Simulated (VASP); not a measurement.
# Fe₂O₃ (corundum): computed properties

Method: PBEsol GGA, VASP's PBE PAW potentials (set 64) (plane waves; VASP).

- space group = R-3c (167)
- cell = a = 4.9197 Å, b = 4.9197 Å, c = 13.6501 Å, α = 90.00°, β = 90.00°, γ = 120.00°
- volume per atom = 9.54 Å³/atom
- band gap (over mesh and band path) = 0.38 eV
- smallest direct gap (over mesh and band path) = 0.40 eV
- cell moment = 0.00 μB
- density = 5.56 g/cm³

```xyz
10
Lattice="4.7665 -2.4599 0.0230 4.7665 2.4599 0.0230 3.4774 0.0000 4.0839" Properties=species:S:1:pos:R:3 pbc="T T T"
Fe    11.1207     0.0000     3.5301
Fe     4.6155     0.0000     1.4651
Fe     1.8897     0.0000     0.5998
Fe     8.3948     0.0000     2.6648
O      4.9913    -0.9384     3.0745
O      5.3899     1.6991     1.8186
O      8.0191     0.9384     1.0555
O      7.1286     0.7607     3.8606
O      7.6204    -1.6991     2.3114
O      5.8817    -0.7607     0.2694
```
Starting moments (μB, in the order of the record's atoms Fe Fe Fe Fe O O O O O O): 3.3 -3.3 3.3 -3.3 0.0 0.0 0.0 0.0 0.0 0.0.

Measured: a 5.034 Å (computed value off by -2.3 %), c 13.752 Å (computed value off by -0.7 %), as given by Haibo Guo et al., Physical Review B (2011), arXiv:1101.3105. The calculation is for a static lattice, while the measured a, c hold thermal and zero-point effects, which are part of the difference.

The compound is Fe2O3 in the corundum structure. It was relaxed first, which changed the volume by -5 %. Symmetry was kept, so distortions that lower it aren't found.
